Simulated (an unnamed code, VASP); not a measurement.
# B26P27 (V_B): VASP beside the unnamed code

Wanted: the spread between two codes on one cell, functional and k mesh. Of the first pair: The structure shown is the start of the unnamed-code relaxation below; VASP solves that cell, so the two are compared at the walk's first step.

Program: the unnamed code. Level of theory: plane waves, with VASP 6.6.1 beside it; r2SCAN. Results are calculated unless marked as measured.

## Step 1: The structure

The cell holds 53 atoms: 26 B and 27 P. Its edges and angles: a = 9.623 Å, b = 9.623 Å, c = 9.623 Å, α = 60.0°, β = 60.0°, γ = 60.0°. It derives from BP (BP (F-43m)). Nearest the centre at fractional (0.667, 0.333, 0.667): P46 at 1.93 Å, P37 at 1.94 Å, P40 at 1.97 Å, P38 at 2.00 Å, B19 at 3.17 Å, B22 at 3.17 Å, B23 at 3.18 Å, B21 at 3.19 Å. The cell carries charge +1.

## Step 2: unnamed code: relaxation, r2SCAN

The unnamed code runs on its PAW soft_1 files.

The two programs are compared at the cell with which this relaxation starts, whose forces are those of its first step.

input.yaml reads:

```yaml
crystal:
  lattice:
    - [0.0, 6.80455623, 6.80455623]
    - [6.80455623, 0.0, 6.80455623]
    - [6.80455623, 6.80455623, 0.0]
  atoms:
    - { symbol: B, position: [0.0, 0.0, 0.0] }
    - { symbol: P, position: [0.25, 0.25, 0.25] }
    - { symbol: B, position: [0.0, 0.0, 0.33333333] }
    - { symbol: P, position: [0.25, 0.25, 0.58333333] }
    - { symbol: B, position: [0.0, 0.0, 0.66666667] }
    - { symbol: P, position: [0.25, 0.25, 0.91666667] }
    - { symbol: B, position: [0.0, 0.33333333, 0.0] }
    - { symbol: P, position: [0.25, 0.58333333, 0.25] }
    - { symbol: B, position: [0.0, 0.33333333, 0.33333333] }
    - { symbol: P, position: [0.25, 0.58333333, 0.58333333] }
    - { symbol: B, position: [0.0, 0.33333333, 0.66666667] }
    - { symbol: P, position: [0.25, 0.58333333, 0.91666667] }
    - { symbol: B, position: [0.0, 0.66666667, 0.0] }
    - { symbol: P, position: [0.25, 0.91666667, 0.25] }
    - { symbol: B, position: [0.0, 0.66666667, 0.33333333] }
    - { symbol: P, position: [0.25, 0.91666667, 0.58333333] }
    - { symbol: B, position: [0.0, 0.66666667, 0.66666667] }
    - { symbol: P, position: [0.25, 0.91666667, 0.91666667] }
    - { symbol: B, position: [0.33333333, 0.0, 0.0] }
    - { symbol: P, position: [0.58333333, 0.25, 0.25] }
    - { symbol: B, position: [0.33333333, 0.0, 0.33333333] }
    - { symbol: P, position: [0.58333333, 0.25, 0.58333333] }
    - { symbol: B, position: [0.33333333, 0.0, 0.66666667] }
    - { symbol: P, position: [0.58333333, 0.25, 0.91666667] }
    - { symbol: B, position: [0.33333333, 0.33333333, 0.0] }
    - { symbol: P, position: [0.58333333, 0.58333333, 0.25] }
    - { symbol: B, position: [0.33333333, 0.33333333, 0.33333333] }
    - { symbol: P, position: [0.58333333, 0.58333333, 0.58333333] }
    - { symbol: B, position: [0.33333333, 0.33333333, 0.66666667] }
    - { symbol: P, position: [0.58333333, 0.58333333, 0.91666667] }
    - { symbol: B, position: [0.33333333, 0.66666667, 0.0] }
    - { symbol: P, position: [0.58333333, 0.91666667, 0.25] }
    - { symbol: B, position: [0.33333333, 0.66666667, 0.33333333] }
    - { symbol: P, position: [0.58333333, 0.91666667, 0.58333333] }
    - { symbol: B, position: [0.33333333, 0.66666667, 0.66666667] }
    - { symbol: P, position: [0.58333333, 0.91666667, 0.91666667] }
    - { symbol: B, position: [0.66666667, 0.0, 0.0] }
    - { symbol: P, position: [0.91666667, 0.25, 0.25] }
    - { symbol: B, position: [0.66666667, 0.0, 0.33333333] }
    - { symbol: P, position: [0.91666667, 0.25, 0.58333333] }
    - { symbol: B, position: [0.66666667, 0.0, 0.66666667] }
    - { symbol: P, position: [0.91666667, 0.25, 0.91666667] }
    - { symbol: B, position: [0.66666667, 0.33333333, 0.0] }
    - { symbol: P, position: [0.91666667, 0.58333333, 0.25] }
    - { symbol: B, position: [0.66666667, 0.33333333, 0.33333333] }
    - { symbol: P, position: [0.91666667, 0.58333333, 0.58333333] }
    - { symbol: P, position: [0.91666667, 0.58333333, 0.91666667] }
    - { symbol: B, position: [0.66666667, 0.66666667, 0.0] }
    - { symbol: P, position: [0.91666667, 0.91666667, 0.25] }
    - { symbol: B, position: [0.66666667, 0.66666667, 0.33333333] }
    - { symbol: P, position: [0.91666667, 0.91666667, 0.58333333] }
    - { symbol: B, position: [0.66666667, 0.66666667, 0.66666667] }
    - { symbol: P, position: [0.91666667, 0.91666667, 0.91666667] }
  host:
    repeats: [3, 3, 3]
    atoms:
      - { symbol: B, position: [0.0, 0.0, 0.0] }
      - { symbol: P, position: [0.75, 0.75, 0.75] }
total_charge: 1
basis:
  ecutwfc: 500
  xc_grid: 2
hamiltonian:
  xc: r2scan
  pseudopotentials: { kind: paw, paw: { folder: soft_1 } }
kpoints:
  mp_grid: { grid: [2, 2, 2], shift: [0.5, 0.5, 0.5] }
magnetization:
  spin_polarized: true
  initial_magnetization: 2
  spin_locking: { lock_magnetization: hard }
scf:
  occupations: { method: fixed }
  max_iter: 80
output:
  forces: true
  charged_corrections:
    epsilon: 9.31
    static_epsilon: 9.42
    defect_position: [0.666667, 0.333333, 0.666667]
relax:
  f_tol: 0.02
  max_steps: 80
  random_displacement: { amplitude: 0.05, seed: 2561 }
checkpoint:
  write: "../qp1_M2.relax.run"
  compress: false
  write_wavefunctions: true
  write_every: 100000
```

Started as:

```bash
$ dft run input.yaml --threads 4 --pin off --max-ram 7536MiB --backend cpu --events-out ev --progress --plain --runs-dir out
```

Numbers of over 12 decimals in the logs are rounded to 6 here.

What it wrote:

```text
Warning: This run holds its total moment fixed (magnetization.spin_locking.lock_magnetization: hard) and mixes its density by anderson or broyden (scf.mixing.algorithm, typed or taken by auto). Slabs with a fixed moment have converged under broyden above another state at the same moment, at the default mixing steps and at smaller ones, and under scf.lower_state_search: standard, light or off a state that such a mixer [...]
Engine: dft, aarch64-unknown-linux-gnu
Pseudopotentials: kind: paw
Pseudopotential: B, paw, valence charge 3, recommended cutoff 500 eV (meta_gga), soft_1/B.paw
Pseudopotential: P, paw, valence charge 5, recommended cutoff 500 eV (meta_gga), soft_1/P.paw
Functional definition: r2SCAN
  parameter k0 = 0.174
  parameter k1 = 0.065
  parameter a1 = 4.9479
  exchange = r2scan_x(k0 = k0, k1 = k1, a1 = a1)
  correlation = r2scan_c
Crystal: 53 atoms, lattice volume = 630.129 Å³
Basis set: ecut = 500 eV, 16049 PW (Γ), exchange–correlation on 144×144×144 points (8 copies of the dense FFT grid, shifted against one another)
Bands: 160, of which v1, the nominal top of the filled ones, is band 106 counted from 1 (105 counted from 0)
Symmetry: 1 space group operations
k-points: 4 of 8 (time reversal used)
Non-local potential: B, projectors of the file, l = 0: 2, l = 1: 2, l = 2: 1
Non-local potential: P, projectors of the file, l = 0: 2, l = 1: 2, l = 2: 1
PAW form: soft (Blöchl's): semilocal exchange-correlation on the pseudo side does not see the compensation charge
PAW frozen core: B, regenerated for the run's functional (the file was generated under x = pbe(κ = 0.804, μ = 0.219515), c = pbe(β = 0.066725))
PAW frozen core: P, regenerated for the run's functional (the file was generated under x = pbe(κ = 0.804, μ = 0.219515), c = pbe(β = 0.066725))
PAW one-centre angular grid: B, 302 points (default); XC on 223 of its mesh's 2233 points in the sphere
PAW one-centre angular grid: P, 302 points (default); XC on 160 Gauss nodes
Initial density: superposition of atomic densities (chi_scale 0.1, normalization cell)
Starting moments: Σ|m| = 2 μB on 53 of 53 sites
Initial wavefunctions: pseudopotential atomic-orbital guess
Functional: x = r2scan, c = r2scan; τ floored in thin density (d = 2e-4 eV/Å³)
SCF iter   1: F=—  HF=-24607.576055 eV  |F-HF|=—  |Δ(HF+E_count)|=         —  Δρ=4.31e-2 (↑4.18e-2 ↓4.31e-2)  dr2=5.11e1  dr2_τ=1.37e0  dr2_m=1.28e-1  M=2.000 μB ∫|m|=2.003 μB  β_m=1.20  ethr=3.10e-3  ⟨swp⟩=5.0  Hψ=4615  notcnv=0  defer=402
preconditioner: auto → Resta (q_TF=auto, 2.275 Å⁻¹)  ε∞=4.5  [insulator: Δε(μ)=0.029 eV  Ē_g=11.587 eV  n_scr=136 (ndim 8)  ℏωp=21.5 eV  f_vac=0.000  ε∞_Penn≈4.5]
spin=Collinear: Resta preconditioning applied to the charge; magnetization (m = ρ↑ − ρ↓) channel mixes plain (no charge-response kernel on spin).
SCF iter   2: F=—  HF=-24600.845128 eV  |F-HF|=—  |Δ(HF+E_count)|=    6.73e0  Δρ=2.90e-2 (↑2.89e-2 ↓2.90e-2)  dr2=2.23e1  dr2_τ=4.60e-2  dr2_m=2.42e-3  M=2.000 μB ∫|m|=2.097 μB  β_m=1.20  ethr=3.10e-3  ⟨swp⟩=2.6  Hψ=2019  notcnv=0  defer=412  κ⁻¹=1.0e0(r=1)
SCF iter   3: F=—  HF=-24597.528959 eV  |F-HF|=—  |Δ(HF+E_count)|=    3.32e0  Δρ=1.04e-2 (↑1.03e-2 ↓1.04e-2)  dr2=2.59e0  dr2_τ=9.72e-3  dr2_m=2.55e-3  M=2.000 μB ∫|m|=2.218 μB  β_m=1.20  ethr=3.10e-3  ⟨swp⟩=3.0  Hψ=2002  notcnv=0  defer=412  κ⁻¹=6.0e-2(r=2)
SCF iter   4: F=—  HF=-24597.459508 eV  |F-HF|=—  |Δ(HF+E_count)|=   6.95e-2  Δρ=5.66e-3 (↑5.62e-3 ↓5.66e-3)  dr2=8.86e-1  dr2_τ=2.64e-3  dr2_m=3.98e-4  M=2.000 μB ∫|m|=2.208 μB  β_m=1.20  ethr=1.22e-3  ⟨swp⟩=2.0  Hψ=924  notcnv=0  defer=411  κ⁻¹=9.8e-3(r=3)
SCF iter   5: F=—  HF=-24597.443011 eV  |F-HF|=—  |Δ(HF+E_count)|=   1.65e-2  Δρ=1.31e-3 (↑1.29e-3 ↓1.31e-3)  dr2=6.74e-2  dr2_τ=4.51e-4  dr2_m=4.57e-4  M=2.000 μB ∫|m|=2.147 μB  β_m=1.20  ethr=4.18e-4  ⟨swp⟩=3.9  Hψ=1971  notcnv=0  defer=416  κ⁻¹=3.0e-4(r=4)
SCF iter   6: F=—  HF=-24597.442455 eV  |F-HF|=—  |Δ(HF+E_count)|=   5.56e-4  Δρ=9.14e-4 (↑9.14e-4 ↓9.06e-4)  dr2=2.05e-2  dr2_τ=1.16e-4  dr2_m=4.34e-5  M=2.000 μB ∫|m|=2.163 μB  β_m=1.20  ethr=3.18e-5  ⟨swp⟩=3.1  Hψ=1462  notcnv=0  defer=416  κ⁻¹=2.9e-4(r=5)
SCF iter   7: F=—  HF=-24597.447026 eV  |F-HF|=—  |Δ(HF+E_count)|=   4.57e-3  Δρ=3.90e-4 (↑3.88e-4 ↓3.90e-4)  dr2=2.13e-3  dr2_τ=5.04e-5  dr2_m=1.38e-5  M=2.000 μB ∫|m|=2.163 μB  β_m=1.20  ethr=9.68e-6  ⟨swp⟩=3.1  Hψ=1768  notcnv=0  defer=416  κ⁻¹=2.8e-5(r=6)
[...]
k-point 2 ↑: bands = [... 102 lower, 7.6882, 7.7053, 8.1928, 8.2787, 9.0015, 9.2981, 10.8899, 11.6921, ... 50 higher]
  k-point 3 ↓: bands = [... 102 lower, 7.7387, 7.9781, 8.2536, 8.7711, 9.7871, 9.8806, 10.9406, 11.7267, ... 50 higher]
--- Relaxed structure (5 steps of the walk, 4 accepted, 0 SCFs on fresh bases) ---
  F+E_penalty+E_count = -24598.79333173 eV   max|allowed force component| = 1.058e-2 eV/Å
  atoms:
    - { symbol: B, position: [0.000134955, 0.00142948, -0.000184379] }
    - { symbol: P, position: [0.250853, 0.250365, 0.250942] }
    - { symbol: B, position: [-3.3308425716727075e-5, 0.00136895, 0.333190] }
    - { symbol: P, position: [0.250747, 0.250869, 0.582782] }
    - { symbol: B, position: [-0.00186564, 0.00105961, 0.667477] }
    - { symbol: P, position: [0.249994, 0.250923, 0.916237] }
    - { symbol: B, position: [0.000191352, 0.334812, -4.213693191720824e-5] }
    - { symbol: P, position: [0.249792, 0.585123, 0.249558] }
    - { symbol: B, position: [-0.00256638, 0.335958, 0.333044] }
    - { symbol: P, position: [0.249896, 0.584677, 0.582691] }
    - { symbol: B, position: [-0.00120152, 0.335481, 0.667217] }
    - { symbol: P, position: [0.249644, 0.585220, 0.916759] }
    - { symbol: B, position: [0.000110889, 0.667956, -6.291082431064687e-5] }
    - { symbol: P, position: [0.249717, 0.917746, 0.249441] }
    - { symbol: B, position: [4.604731136603757e-5, 0.668048, 0.333266] }
    - { symbol: P, position: [0.250682, 0.918590, 0.582610] }
    - { symbol: B, position: [0.000138967, 0.668115, 0.666548] }
    - { symbol: P, position: [0.249909, 0.917879, 0.916682] }
    - { symbol: B, position: [0.333472, 0.00144371, -0.000393629] }
    - { symbol: P, position: [0.582745, 0.250723, 0.250940] }
    - { symbol: B, position: [0.333116, 0.00115567, 0.332849] }
    - { symbol: P, position: [0.580960, 0.248946, 0.580999] }
    - { symbol: B, position: [0.333304, 0.001328, 0.666392] }
    - { symbol: P, position: [0.580764, 0.248333, 0.926388] }
    - { symbol: B, position: [0.333737, 0.336168, -0.00352521] }
    - { symbol: P, position: [0.582881, 0.584654, 0.249727] }
    - { symbol: B, position: [0.333207, 0.334998, 0.332904] }
    - { symbol: P, position: [0.580244, 0.594046, 0.580808] }
    - { symbol: B, position: [0.332836, 0.335236, 0.666694] }
    - { symbol: P, position: [0.582835, 0.585248, 0.916873] }
    - { symbol: B, position: [0.333485, 0.668108, -0.000245184] }
    - { symbol: P, position: [0.582483, 0.918724, 0.250886] }
    - { symbol: B, position: [0.333361, 0.668000, 0.333147] }
    - { symbol: P, position: [0.582979, 0.918579, 0.582850] }
    - { symbol: B, position: [0.332890, 0.666421, 0.667367] }
    - { symbol: P, position: [0.582940, 0.917929, 0.916248] }
    - { symbol: B, position: [0.668131, 0.0015864, -0.00326699] }
    - { symbol: P, position: [0.916604, 0.250888, 0.249790] }
    - { symbol: B, position: [0.666911, 0.00123323, 0.332949] }
    - { symbol: P, position: [0.926048, 0.248106, 0.581099] }
    - { symbol: B, position: [0.667091, 0.000953535, 0.666647] }
    - { symbol: P, position: [0.917334, 0.250800, 0.916983] }
    - { symbol: B, position: [0.667706, 0.335674, -0.00198] }
    - { symbol: P, position: [0.916989, 0.585029, 0.249578] }
    - { symbol: B, position: [0.667220, 0.335291, 0.332465] }
    - { symbol: P, position: [0.917066, 0.585117, 0.582689] }
    - { symbol: P, position: [0.916716, 0.584672, 0.916418] }
    - { symbol: B, position: [0.666837, 0.668118, -0.000122767] }
    - { symbol: P, position: [0.917078, 0.917821, 0.249606] }
    - { symbol: B, position: [0.667802, 0.665932, 0.332756] }
    - { symbol: P, position: [0.916600, 0.917898, 0.582716] }
    - { symbol: B, position: [0.667407, 0.666964, 0.667105] }
    - { symbol: P, position: [0.917330, 0.917420, 0.916898] }
```

Run time: 5.5 min. Hardware: 4 threads of Arm Neoverse V1, shared host; peak memory 3.5 GiB.

## Step 3: VASP: single point, r2SCAN, start cell, pair 1

The same cell, functional and mesh now go to VASP, with its own data sets.

Lines of VASP's logs that name or quote its potential files are left out.

INCAR reads:

```
SYSTEM = B26P27
PREC = Accurate
ENCUT = 460
EDIFF = 1E-06
NELM = 200
ISMEAR = 0
SIGMA = 0.01
LREAL = Auto
ALGO = Normal
METAGGA = R2SCAN
LASPH = .TRUE.
NELECT = 212
NBANDS = 144
ISPIN = 2
MAGMOM = 0 0 0.01 0 0 0.02 0 0 0 0 0 -0 0 -0 0.02 0 0 0.01 0 -0 0.02 0.02 0.02 0 0 0.02 0.01 0.03 0 0 0 0 0 0.02 0 0.03 0.19 0.08 0 0.13 0 0.02 0.03 0 0 0.12 0 0 0 0 0 0 0
LORBIT = 11
LWAVE = .FALSE.
LCHARG = .FALSE.
ISIF = 2
ISYM = 0
NUPDOWN = 2
GGA_COMPAT = .FALSE.
LMIXTAU = .TRUE.
KPAR = 4
```

POSCAR reads:

```
B26P27
1.0
    0.0000000000      6.8045562257      6.8045562257
    6.8045562257      0.0000000000      6.8045562257
    6.8045562257      6.8045562257      0.0000000000
B P
26 27
Direct
    0.9979685670      0.0063489813      0.9981856275
    0.9948967282      0.0039374353      0.3363417722
    0.0011944203      0.0016530836      0.6604585738
    0.9982352266      0.3385272196      0.0012872992
    0.0014844465      0.3380414422      0.3325227869
    0.9954070480      0.3389137989      0.6669697258
    0.9984731554      0.6623486309      0.0057450477
    0.9968996509      0.6726653948      0.3333326120
    0.9948496274      0.6703105755      0.6699747711
    0.3342464849      0.9992117047      0.9948125934
    0.3344455427      0.0019043858      0.3271038443
    0.3393446131      0.9960804938      0.6660135282
    0.3317159746      0.3317743178      0.9969029575
    0.3366342968      0.3359463754      0.3273120136
    0.3382083892      0.3305389691      0.6624440817
    0.3379763388      0.6645484070      0.0022562823
    0.3332622180      0.6616086855      0.3386593370
    0.3314729022      0.6683066241      0.6716665787
    0.6694889202      0.0044214492      0.9960289842
    0.6677627974      0.0048305134      0.3279312311
    0.6607711585      0.0037759259      0.6688951269
    0.6628576281      0.3372650506      0.9964732454
    0.6688383267      0.3374550704      0.3326851781
    0.6727539384      0.6661025127      0.9964115220
    0.6689148196      0.6707189049      0.3276661146
    0.6663703480      0.6719016418      0.6615228607
    0.2528608689      0.2445833269      0.2538471199
    0.2511311456      0.2553812390      0.5789478210
    0.2513577584      0.2474812382      0.9219975252
    0.2560090537      0.5823220308      0.2460223627
    0.2508996830      0.5833213612      0.5880270318
    0.2465906584      0.5830700590      0.9227193944
    0.2492446155      0.9224905772      0.2456408537
    0.2500324699      0.9135017470      0.5893194011
    0.2548528431      0.9158440747      0.9179413459
    0.5871543077      0.2441448707      0.2522503221
    0.5788646415      0.2538209609      0.5867567065
    0.5781770140      0.2518872566      0.9213426698
    0.5827042012      0.5879703786      0.2445274085
    0.5781534268      0.5840215538      0.5884601974
    0.5869376882      0.5832777875      0.9107267681
    0.5857116714      0.9146830144      0.2450950429
    0.5861280836      0.9206336596      0.5780048499
    0.5888838107      0.9172426229      0.9150330739
    0.9178744054      0.2447457181      0.2491301334
    0.9116440212      0.2496218627      0.5886832098
    0.9134698566      0.2504133912      0.9225154135
    0.9186637295      0.5845740513      0.2530300203
    0.9113980830      0.5875534520      0.5818729934
    0.9177065767      0.5871323371      0.9179058550
    0.9130422755      0.9174557889      0.2556728819
    0.9183970700      0.9210361840      0.5828623305
    0.9129344801      0.9218154413      0.9134532501
```

KPOINTS reads:

```
Points of the shifted mesh
8
Reciprocal
 0.2500000000  0.2500000000  0.2500000000 1
 0.2500000000  0.2500000000  0.7500000000 1
 0.2500000000  0.7500000000  0.2500000000 1
 0.2500000000  0.7500000000  0.7500000000 1
 0.7500000000  0.2500000000  0.2500000000 1
 0.7500000000  0.2500000000  0.7500000000 1
 0.7500000000  0.7500000000  0.2500000000 1
 0.7500000000  0.7500000000  0.7500000000 1
```

Potentials, in the order of the species: B and P (PBE family, release 64).

Started as:

```bash
$ mpirun -np 8 vasp_std
```

What it wrote:

```text
[banner, memory and clock lines left out]
running    8 mpi-ranks, on    1 nodes
[...]
|                                                                             |
|           W    W    AA    RRRRR   N    N  II  N    N   GGGG   !!!           |
|           W    W   A  A   R    R  NN   N  II  NN   N  G    G  !!!           |
|           W    W  A    A  R    R  N N  N  II  N N  N  G       !!!           |
|           W WW W  AAAAAA  RRRRR   N  N N  II  N  N N  G  GGG   !            |
|           WW  WW  A    A  R   R   N   NN  II  N   NN  G    G                |
|           W    W  A    A  R    R  N    N  II  N    N   GGGG   !!!           |
|                                                                             |
|     For optimal performance we recommend to set                             |
|       NCORE = 2 up to number-of-cores-per-socket                            |
|     NCORE specifies how many cores store one orbital (NPAR=cpu/NCORE).      |
|     This setting can greatly improve the performance of VASP for DFT.       |
[...]
DAV:   5    -0.510903801897E+03   -0.41666E-01   -0.41534E-01  5696   0.128E+00BRMIX: very serious problems
 the old and the new charge density differ
 old charge density:   213.00000 new  212.00000
BRMIX: very serious problems
 the old and the new charge density differ
 old charge density:   213.00000 new  212.00000
BRMIX: very serious problems
 the old and the new charge density differ
 old charge density:   213.00000 new  212.00000
BRMIX: very serious problems
 the old and the new charge density differ
 old charge density:   213.00000 new  212.00000
    0.407E+01
DAV:   6    -0.482198457822E+03    0.28705E+02   -0.31023E+01  5192   0.119E+01    0.244E+01
DAV:   7    -0.456025479665E+03    0.26173E+02   -0.69174E+00  5584   0.615E+00    0.671E+00
DAV:   8    -0.461102356828E+03   -0.50769E+01   -0.79330E+00  5048   0.701E+00    0.319E+00
DAV:   9    -0.461713180375E+03   -0.61082E+00   -0.76575E-01  5512   0.247E+00    0.177E+00
[...]
DAV:  17    -0.461719097169E+03   -0.21845E-04   -0.16680E-05  5296   0.979E-03    0.124E-02
DAV:  18    -0.461719103293E+03   -0.61238E-05   -0.24523E-06  3488   0.413E-03    0.864E-03
DAV:  19    -0.461719102783E+03    0.50973E-06   -0.94268E-07  3064   0.250E-03
   1 F= -.46171910E+03 E0= -.46171908E+03  d E =-.407933E-04  mag=     2.0000
```

Hardware: 8 MPI ranks of Intel Xeon 6975P-C (Granite Rapids), shared host.

From OUTCAR (step 3):

```text
  FREE ENERGIE OF THE ION-ELECTRON SYSTEM (eV)
  ---------------------------------------------------
  free  energy   TOTEN  =      -461.7191027829 eV

  energy  without entropy=     -461.7190619897  energy(sigma->0) =     -461.71908239

 magnetization (x)
# of ion       s       p       d       tot
------------------------------------------
    1        0.000   0.001   0.000   0.001
    2       -0.000   0.001   0.000   0.001
    3        0.003   0.012   0.000   0.016
    4        0.000   0.001   0.000   0.002
    5        0.002   0.003   0.000   0.004
    6        0.005   0.021   0.000   0.026
    7        0.000   0.002   0.000   0.002
    8        0.000   0.002   0.000   0.002
    9        0.000   0.001   0.000   0.001
   10        0.000   0.000   0.000   0.000
   11       -0.000  -0.001   0.000  -0.001
   12       -0.001  -0.003   0.000  -0.004
   13        0.002   0.002   0.000   0.004
[...]
--------------------------------------------------
tot          0.192   0.958   0.000   1.150

[... 1 further part left out ...]
```

The cell is charged against a uniform background.

The run ends at a pressure of -3.37 GPa, with forces up to 2.1 eV/Å.

[end of part 1 of 2]

[Lines on the potential files, build, host, timing and source positions are cut from VASP's logs without a mark.]

[Logs are printed without paths, hosts, clocks, repeated set-up lines and the standing remarks that a program may print on its own settings, such as how far it seeks lower states.]

[Hosts, paths, dates, database ids (printed as entryN), source tags and the programs' standing remarks are cut or masked in the printed files.]

[VASP runs that did not converge can be left out without a line of their own.]
